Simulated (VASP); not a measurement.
# B17AuN18 (a cell with a defect): electric field gradients with PBE

Crystal: B17AuN18 (a cell with a defect).

```
Au B N
1.0
     7.49472    0.00000    0.00000
    -3.74736    6.49062    0.00000
     0.00000    0.00000    6.63570
Au B N
1 17 18
Cartesian
  0.0000 1.4424 1.6589
  -1.2491 3.6059 1.6589
  -2.4982 5.7694 1.6589
  2.4982 1.4424 1.6589
  1.2491 3.6059 1.6589
  0.0000 5.7694 1.6589
  4.9965 1.4424 1.6589
  3.7474 3.6059 1.6589
  2.4982 5.7694 1.6589
  1.2491 0.7212 4.9768
  0.0000 2.8847 4.9768
  -1.2491 5.0483 4.9768
  3.7474 0.7212 4.9768
  2.4982 2.8847 4.9768
  1.2491 5.0483 4.9768
  6.2456 0.7212 4.9768
  4.9965 2.8847 4.9768
  3.7474 5.0483 4.9768
  0.0000 1.4424 4.9768
  -1.2491 3.6059 4.9768
  -2.4982 5.7694 4.9768
  2.4982 1.4424 4.9768
  1.2491 3.6059 4.9768
  0.0000 5.7694 4.9768
  4.9965 1.4424 4.9768
  3.7474 3.6059 4.9768
  2.4982 5.7694 4.9768
  1.2491 0.7212 1.6589
  0.0000 2.8847 1.6589
  -1.2491 5.0483 1.6589
  3.7474 0.7212 1.6589
  2.4982 2.8847 1.6589
  1.2491 5.0483 1.6589
  6.2456 0.7212 1.6589
  4.9965 2.8847 1.6589
  3.7474 5.0483 1.6589
```

- Program: VASP 6.6.1
- Task: electric field gradients
- Functional: PBE
- Potentials or basis: VASP PAW PBE potentials, release 64 (Au, B, N)
- Cutoff: 520 eV
- k mesh: 3 × 3 × 3
- Occupations: fermi-dirac, width 0.01 eV
- Spin: no spin polarisation
- Dipole correction: no
- Further INCAR settings: LREAL = Auto; ALGO = Fast; EDIFF = 1e-08; NBANDS = 100

```yaml
Pressure: 43.1 GPa
Largest_force: 47.462 eV/Å
Band_gap_on_the_k_mesh: none (metal or under the smearing width)
```

Forces in eV/Å, atoms in the order of the input:
```
Au    0.000   0.000   0.000
B     0.020   1.570   0.000
B     1.370  -0.768   0.000
B     1.350  -0.802   0.000
B    -0.020   1.570   0.000
B     0.000   0.000   0.000
B    -1.350  -0.802   0.000
B     0.000   0.000   0.000
B    -1.370  -0.768   0.000
B     0.110  -0.063   0.000
B     0.000   0.127   0.000
B     0.073   0.042   0.000
B     0.000  -0.084   0.000
B    -0.007  -0.004   0.000
B    -0.073   0.042   0.000
B    -0.110  -0.063   0.000
B     0.007  -0.004   0.000
B     0.000   0.009   0.000
N     0.000   0.000   0.000
N     0.002  -0.061   0.000
N    -0.052   0.032   0.000
N    -0.054   0.029   0.000
N    -0.002  -0.061   0.000
N     0.000   0.000   0.000
N     0.054   0.029   0.000
N     0.000   0.000   0.000
N     0.052   0.032   0.000
N    41.103 -23.731   0.000
N     0.000  47.462   0.000
N     0.178   0.103   0.000
N     0.000  -0.205   0.000
N    -0.274  -0.158   0.000
N    -0.178   0.103   0.000
N   -41.103 -23.731   0.000
N     0.274  -0.158   0.000
N     0.000   0.316   0.000
```

Stress tensor (GPa, compression positive):
```
62.88  0.00  0.00
 0.00 62.88  0.00
 0.00  0.00  3.57
```

Levels at points of the mesh, in eV from the Fermi level:
```
           k point  band 73  band 74  band 75  band 76  band 77  band 78  band 79  band 80
(0.00, 0.00, 0.00)    -3.86    -2.60    -2.60     0.56     0.56     1.00     1.07     1.07
```

Electric field gradients, principal values (V/Å²):
```csv
atom,Vxx,Vyy,Vzz
1 Au,-1303.890,-1303.891,2607.781
2 B,-10.475,-17.817,28.292
3 B,-10.475,-17.818,28.292
4 B,-10.475,-17.818,28.292
5 B,-10.475,-17.818,28.292
6 B,-16.336,-16.336,32.673
7 B,-10.475,-17.818,28.292
8 B,-17.313,-17.313,34.626
9 B,-10.475,-17.818,28.292
10 B,-17.144,-17.522,34.666
11 B,-17.144,-17.522,34.666
12 B,-17.479,-17.758,35.236
13 B,-17.479,-17.757,35.236
14 B,-17.599,-17.639,35.238
15 B,-17.479,-17.757,35.236
16 B,-17.144,-17.522,34.666
17 B,-17.599,-17.639,35.238
18 B,-17.599,-17.639,35.238
19 N,-0.992,-0.994,1.987
20 N,-1.105,-1.548,2.653
21 N,-1.104,-1.548,2.652
22 N,-1.107,-1.547,2.654
23 N,-1.106,-1.547,2.654
24 N,-0.893,-0.894,1.787
25 N,-1.104,-1.551,2.655
26 N,-1.243,-1.247,2.490
27 N,-1.105,-1.548,2.653
28 N,-0.204,-11.352,11.556
29 N,-0.206,-11.351,11.557
30 N,-0.842,-4.225,5.067
31 N,-0.844,-4.222,5.066
32 N,1.156,1.665,-2.821
33 N,-0.842,-4.221,5.064
34 N,-0.204,-11.353,11.557
35 N,1.157,1.664,-2.821
36 N,1.156,1.664,-2.820
```

Wall time 7.3 min on 1 thread of Intel(R) Xeon(R) Platinum 8488C (Sapphire Rapids), on a shared host, peak memory 0.46 GiB.

Caveat: the pressure on the cell as given is tens of GPa. The run has no spin-orbit coupling, so splittings on Au are missing.
